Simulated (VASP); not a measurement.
# K2LiMoCl6 (Fm-3m) in VASP: single point with PBEsol+U

Aim: the single point of K2LiMoCl6 with PBEsol+U.

Everything below comes from runs of VASP 6.6.1. Logs are shortened: lines on timing, memory, paths and dates and some standing lists are left out, and cuts for length are marked.

## (1) Starting point

Symmetry: Fm-3m, No. 225, cubic system. The conventional cell has a = 10.070 Å, b = 10.070 Å, c = 10.070 Å, α = 90.00°, β = 90.00°, γ = 90.00°. K (site symmetry -43m) has 12 Cl at 3.56 Å as nearest neighbours. Li (site symmetry m-3m) has 6 Cl at 2.57 Å as nearest neighbours. Around Mo (site symmetry m-3m) lie 6 Cl at 2.46 Å. Around Cl (site symmetry 4mm) lie 1 Mo at 2.46 Å and 1 Li at 2.57 Å.

The cell comes from a database or a generator and needn't be the stable form of this composition.

## (2) Single point, PBEsol+U

File INCAR:

```
PREC = Accurate ; ENCUT = 520
EDIFF = 1E-6 ; ISMEAR = 1
SIGMA = 0.01 ; LREAL = False
LASPH = True ; NELM = 150
ALGO = Normal ; ISIF = 2
LWAVE = False ; LCHARG = True
LMAXMIX = 4 ; LDAU = True
LDAUTYPE = 2 ; LDAUL = -1 -1 2 -1
LDAUU = 0 0 4.5 0 ; LDAUJ = 0 0 0 0
LDAUPRINT = 1 ; GGA = PS
LELF = True ; LVHAR = True
NBANDS = 50
```

File KPOINTS:

```
Automatic mesh
0
Gamma
  3 3 3
```

File POSCAR:

```
K2LiMoCl6
1.0
    0.0000000000      5.0347840000      5.0347840000
    5.0347840000      0.0000000000      5.0347840000
    5.0347840000      5.0347840000      0.0000000000
K Li Mo Cl
2 1 1 6
Direct
    0.7500000000      0.7500000000      0.7500000000
    0.2500000000      0.2500000000      0.2500000000
    0.5000000000      0.5000000000      0.5000000000
    0.0000000000      0.0000000000      0.0000000000
    0.7557060000      0.2442940000      0.2442940000
    0.2442940000      0.2442940000      0.7557060000
    0.2442940000      0.7557060000      0.7557060000
    0.2442940000      0.7557060000      0.2442940000
    0.7557060000      0.2442940000      0.7557060000
    0.7557060000      0.7557060000      0.2442940000
```

Potentials or basis: VASP PAW PBE potentials, release 64 (K_sv, Li_sv, Mo_sv, Cl).

Run with:

```bash
$ cat potpaw_PBE.64/K_sv/POTCAR potpaw_PBE.64/Li_sv/POTCAR potpaw_PBE.64/Mo_sv/POTCAR potpaw_PBE.64/Cl/POTCAR > POTCAR
$ mpirun -np 1 vasp_std > vasp.out
```

OUTCAR:

```text
PREC = Accurate
   ENCUT = 520
   EDIFF = 1E-6
   ISMEAR = 1
   LREAL = False
   LASPH = True
   NELM = 150
   ISIF = 2
   GGA = PS

 ion  position               nearest neighbor table
   1  0.750  0.750  0.750-
   2  0.250  0.250  0.250-
   3  0.500  0.500  0.500-   5 2.57   6 2.57   7 2.57   8 2.57   9 2.57  10 2.57
   4  0.000  0.000  0.000-   5 2.46   6 2.46   7 2.46   8 2.46   9 2.46  10 2.46
   5  0.756  0.244  0.244-   4 2.46   3 2.57
   6  0.244  0.244  0.756-   4 2.46   3 2.57
   7  0.244  0.756  0.756-   4 2.46   3 2.57
   8  0.244  0.756  0.244-   4 2.46   3 2.57
   9  0.756  0.244  0.756-   4 2.46   3 2.57
  10  0.756  0.756  0.244-   4 2.46   3 2.57

  LATTYP: Found a face centered cubic cell.
 ALAT       =    10.0695680000

  Lattice vectors:

 A1 = (   0.0000000000,   5.0347840000,   5.0347840000)
 A2 = (   5.0347840000,   0.0000000000,   5.0347840000)
 A3 = (   5.0347840000,   5.0347840000,   0.0000000000)

Analysis of symmetry for initial positions (statically):
=====================================================================
 Subroutine PRICEL returns:
 Original cell was already a primitive cell.

 Routine SETGRP: Setting up the symmetry group for a
 face centered cubic supercell.

 Subroutine GETGRP returns: Found 48 space group operations
 (whereof 48 operations were pure point group operations)
 out of a pool of 48 trial point group operations.

The static configuration has the point symmetry O_h .

Analysis of symmetry for dynamics (positions and initial velocities):
=====================================================================
 Subroutine PRICEL returns:
 Original cell was already a primitive cell.

 Routine SETGRP: Setting up the symmetry group for a
 face centered cubic supercell.

 Subroutine GETGRP returns: Found 48 space group operations
 (whereof 48 operations were pure point group operations)
 out of a pool of 48 trial point group operations.

The dynamic configuration has the point symmetry O_h .

 Subroutine INISYM returns: Found 48 space group operations
 (whereof 48 operations are pure point group operations),
 and found     1 'primitive' translations

----------------------------------------------------------------------------------------

                                     Primitive cell

  volume of cell :     255.2540

  direct lattice vectors                    reciprocal lattice vectors
     0.000000000  5.034784000  5.034784000    -0.099309126  0.099309126  0.099309126
     5.034784000  0.000000000  5.034784000     0.099309126 -0.099309126  0.099309126
     5.034784000  5.034784000  0.000000000     0.099309126  0.099309126 -0.099309126

  length of vectors
     7.120259816  7.120259816  7.120259816     0.172008452  0.172008452  0.172008452

  position of ions in fractional coordinates (direct lattice)
     0.750000000  0.750000000  0.750000000
     0.250000000  0.250000000  0.250000000
     0.500000000  0.500000000  0.500000000
     0.000000000  0.000000000  0.000000000
     0.755706000  0.244294000  0.244294000
     0.244294000  0.244294000  0.755706000
     0.244294000  0.755706000  0.755706000
     0.244294000  0.755706000  0.244294000
     0.755706000  0.244294000  0.755706000
     0.755706000  0.755706000  0.244294000

  ion indices of the primitive-cell ions
[... 54 lines left out ...]
   ISTART =      0    job   : 0-new  1-cont  2-samecut
   ICHARG =      2    charge: 1-file 2-atom 10-const
   ISPIN  =      1    spin polarized calculation?
   LNONCOLLINEAR =      F non collinear calculations
   LSORBIT =      F    spin-orbit coupling
   LASPH  =      T    aspherical Exc in radial PAW
   ENCUT  =  520.0 eV  38.22 Ry    6.18 a.u.  13.24 13.24 13.24*2*pi/ulx,y,z
   NELM   =    150;   NELMIN=  2; NELMDL= -5     # of ELM steps
   EDIFF  = 0.1E-05   stopping-criterion for ELM
   LREAL  =      F    real-space projection
   EDIFFG = 0.1E-04   stopping-criterion for IOM
   NSW    =      0    number of steps for IOM
   IBRION =     -1    ionic relax: 0-MD 1-quasi-New 2-CG
   NFREE  =      0    steps in history (QN), initial steepest desc. (CG)
   ISIF   =      2    stress and relaxation
   ISYM   =      2    0-nonsym 1-usesym 2-fastsym
   POTIM  = 0.5000    time-step for ionic-motion
   TEBEG  =    0.0;   TEEND  =   0.0 temperature during run
   PSTRESS=    0.0 pullay stress
   NELECT =      77.0000    total number of electrons
   NUPDOWN=      -1.0000    fix difference up-down
   EMIN   =  10.00;   EMAX   =-10.00  energy-range for DOS
   EFERMI =   0.00;   METHOD = LEGACY
   ISMEAR =     1;   SIGMA  =   0.01  broadening in eV -4-tet -1-fermi 0-gaus
   EFERMI_NEDOS =   21; number of points for ismear=-14 and -15
   IALGO  =     38    algorithm
   IMIX   =      4    mixing-type and parameters
     AMIX     =   0.40;   BMIX     =  1.00
     AMIX_MAG =   1.60;   BMIX_MAG =  1.00
  volume/ion in A,a.u.               =      25.53       172.25
  Fermi-wavevector in a.u.,A,eV,Ry     =   1.097946  2.074817 16.401619  1.205485
  Thomas-Fermi vector in A             =   2.234315
   LORBIT       =      0    0 simple, 1 ext, 2 COOP (PROOUT), +10 PAW based schemes
 LDA+U is selected, type is set to LDAUTYPE =  2
   angular momentum for each species LDAUL =    -1   -1    2   -1
   U (eV)           for each species LDAUU =   0.0  0.0  4.5  0.0
   J (eV)           for each species LDAUJ =   0.0  0.0  0.0  0.0
   GGA     = PS    functional components
   LHFCALC =     F    Hartree Fock is set to
   AEXX    =    0.0000 exact exchange contribution
   IVDW    =     0    specifies the selected vdW correction
   LEPSILON=     F    determine dielectric tensor
   LRPA    =     F    only Hartree local field effects (RPA)
 non-spin polarized calculation
 Methfessel and Paxton  Order N= 1 SIGMA  =   0.01
  energy-cutoff  :      520.00
  volume of cell :      255.25
 maximum number of plane-waves:      6883
 NGX is ok and might be reduce to    54
   NGX = 27   NGY = 27   NGZ = 27

atom =   4  type =  3  l = 2

 onsite density matrix

spin component  1

  0.4683 -0.0000  0.0000 -0.0000  0.0000
 -0.0000  0.4683 -0.0000 -0.0000  0.0000
  0.0000 -0.0000  0.2212 -0.0000 -0.0000
 -0.0000 -0.0000 -0.0000  0.4683 -0.0000
  0.0000  0.0000 -0.0000 -0.0000  0.2212

spin component  2

  0.4683 -0.0000  0.0000 -0.0000  0.0000
 -0.0000  0.4683 -0.0000 -0.0000  0.0000
  0.0000 -0.0000  0.2212 -0.0000 -0.0000
 -0.0000 -0.0000 -0.0000  0.4683 -0.0000
  0.0000  0.0000 -0.0000 -0.0000  0.2212

 occupancies and eigenvectors

  o =  0.2212  v =  0.0000  0.0000  0.9988  0.0000  0.0485  0.0000  0.0000  0.0000  0.0000  0.0000      0.0000  0.0000  0.0000  0.0000  0.0000  0.0000  0.0000  0.0000  0.0000  0.0000
  o =  0.2212  v =  0.0000  0.0000  0.0000  0.0000  0.0000  0.0000  0.0000  0.9988  0.0000  0.0485      0.0000  0.0000  0.0000  0.0000  0.0000  0.0000  0.0000  0.0000  0.0000  0.0000
  o =  0.2212  v =  0.0000 -0.0000 -0.0485 -0.0000  0.9988  0.0000  0.0000  0.0000  0.0000  0.0000      0.0000  0.0000  0.0000  0.0000  0.0000  0.0000  0.0000  0.0000  0.0000  0.0000
  o =  0.2212  v =  0.0000  0.0000  0.0000  0.0000  0.0000  0.0000 -0.0000 -0.0485 -0.0000  0.9988      0.0000  0.0000  0.0000  0.0000  0.0000  0.0000  0.0000  0.0000  0.0000  0.0000
  o =  0.4683  v =  0.0000  0.1636  0.0000 -0.9865  0.0000  0.0000  0.0000  0.0000  0.0000  0.0000      0.0000  0.0000  0.0000  0.0000  0.0000  0.0000  0.0000  0.0000  0.0000  0.0000
  o =  0.4683  v =  0.0000  0.0000  0.0000  0.0000  0.0000  0.0000  0.1636  0.0000 -0.9865  0.0000      0.0000  0.0000  0.0000  0.0000  0.0000  0.0000  0.0000  0.0000  0.0000  0.0000
  o =  0.4683  v =  0.0000  0.0000  0.0000  0.0000  0.0000  0.0000  0.9865 -0.0000  0.1636  0.0000      0.0000  0.0000  0.0000  0.0000  0.0000  0.0000  0.0000  0.0000  0.0000  0.0000
  o =  0.4683  v =  0.0000  0.9865 -0.0000  0.1636  0.0000  0.0000  0.0000  0.0000  0.0000  0.0000      0.0000  0.0000  0.0000  0.0000  0.0000  0.0000  0.0000  0.0000  0.0000  0.0000
  o =  0.4683  v =  1.0000  0.0000  0.0000  0.0000  0.0000  0.0000  0.0000  0.0000  0.0000  0.0000      0.0000  0.0000  0.0000  0.0000  0.0000  0.0000  0.0000  0.0000  0.0000  0.0000
  o =  0.4683  v =  0.0000  0.0000  0.0000  0.0000  0.0000  1.0000  0.0000  0.0000  0.0000  0.0000      0.0000  0.0000  0.0000  0.0000  0.0000  0.0000  0.0000  0.0000  0.0000  0.0000

 number of electron      77.0000011 magnetization

 Free energy of the ion-electron system (eV)
  ---------------------------------------------------
  ext. energy  EPLUGINS =         0.00000000
  ---------------------------------------------------
  free energy    TOTEN  =       -36.71578178 eV

  energy without entropy =      -36.71445180  energy(sigma->0) =      -36.71533845

 E-fermi :   2.3796     XC(G=0):  -8.4818

 val. band max:        2.3768809980   @ k =   0.3333   0.0000   0.0000
 cond. band min:       2.5146317923   @ k =  -0.3333   0.3333   0.0000
 fundamental gap:      0.1377507943
 Fermi energy:         2.3795697540

 k-point     1 :       0.0000    0.0000    0.0000
  band No.  band energies     occupation
      1     -59.4768      2.00000
      2     -43.5840      2.00000
      3     -33.5751      2.00000
      4     -33.5751      2.00000
      5     -33.5751      2.00000
      6     -27.8136      2.00000
[... 201 lines left out ...]
     49       8.6755      0.00000
     50       8.7645      0.00000

------------------------ aborting loop because EDIFF is reached ----------------------------------------

  FORCE on cell =-STRESS in cart. coord.  units (eV):
  Direction    XX          YY          ZZ          XY          YZ          ZX
  --------------------------------------------------------------------------------------
  -------------------------------------------------------------------------------------
  Total       -3.8422500     -3.8422500     -3.8422500      0.0000000      0.0000000      0.0000000
  in kB      -24.1170220    -24.1170220    -24.1170220      0.0000000      0.0000000      0.0000000
  external PRESSURE =     -24.1170220 kB  Pullay stress =       0.0000000 kB

 VOLUME and BASIS-vectors are now :
 -----------------------------------------------------------------------------
  energy-cutoff  :      520.00
  volume of cell :      255.25
      direct lattice vectors                 reciprocal lattice vectors
     0.000000000  5.034784000  5.034784000    -0.099309126  0.099309126  0.099309126
     5.034784000  0.000000000  5.034784000     0.099309126 -0.099309126  0.099309126
     5.034784000  5.034784000  0.000000000     0.099309126  0.099309126 -0.099309126

 POSITION                                       TOTAL-FORCE (eV/Angst)
 -----------------------------------------------------------------------------------
      7.55218      7.55218      7.55218        -0.000000      0.000000      0.000000
      2.51739      2.51739      2.51739        -0.000000      0.000000      0.000000
      5.03478      5.03478      5.03478        -0.000000      0.000000      0.000000
      0.00000      0.00000      0.00000        -0.000000      0.000000      0.000000
      2.45994      5.03478      5.03478        -0.208301      0.000000      0.000000
      5.03478      5.03478      2.45994        -0.000000      0.000000     -0.208301
      7.60963      5.03478      5.03478         0.208301      0.000000      0.000000
      5.03478      2.45994      5.03478        -0.000000     -0.208301      0.000000
      5.03478      7.60963      5.03478        -0.000000      0.208301      0.000000
      5.03478      5.03478      7.60963        -0.000000      0.000000      0.208301
 -----------------------------------------------------------------------------------
    total drift:                                0.000000      0.000000      0.000000

  FREE ENERGIE OF THE ION-ELECTRON SYSTEM (eV)
  ---------------------------------------------------
  free  energy   TOTEN  =       -36.7157817754 eV

  energy  without entropy=      -36.7144518006  energy(sigma->0) =      -36.71533845
```

Run time: 79 s. Hardware: 1 thread of Intel Xeon Platinum 8375C at 2.90GHz (Ice Lake), shared host; peak memory 0.42 GiB.

Results:

- Free energy: -36.7158 eV
- Largest force: 0.208 eV/Å
- Band gap on the k mesh: none (metal or under the smearing width)

Forces in eV/Å, atoms in the order of the input:
```
K    0.000  0.000  0.000
K    0.000  0.000  0.000
Li   0.000  0.000  0.000
Mo   0.000  0.000  0.000
Cl  -0.208  0.000  0.000
Cl   0.000  0.000 -0.208
Cl   0.208  0.000  0.000
Cl   0.000 -0.208  0.000
Cl   0.000  0.208  0.000
Cl   0.000  0.000  0.208
```

Eigenvalues of the final occupation matrices:
| site | spin | trace | eigenvalues |
| --- | --- | --- | --- |
| site 4 d | 1 | 1.85 | 0.22 0.22 0.47 0.47 0.47 |
| site 4 d | 2 | 1.85 | 0.22 0.22 0.47 0.47 0.47 |

Caveat: the k mesh is coarse (spacing up to 0.36 Å⁻¹), so the values aren't converged; the cutoff is under 1.25 times the usual one of these potentials, so pressure, stress and relaxed cells hold a basis-set (Pulay) error; the PAW data sets were made with another functional, which shifts forces and pressure a little; an odd number of electrons without spin polarisation forces a metal; a magnetic or distorted state may lie lower; U without spin polarisation on a metal has little footing.
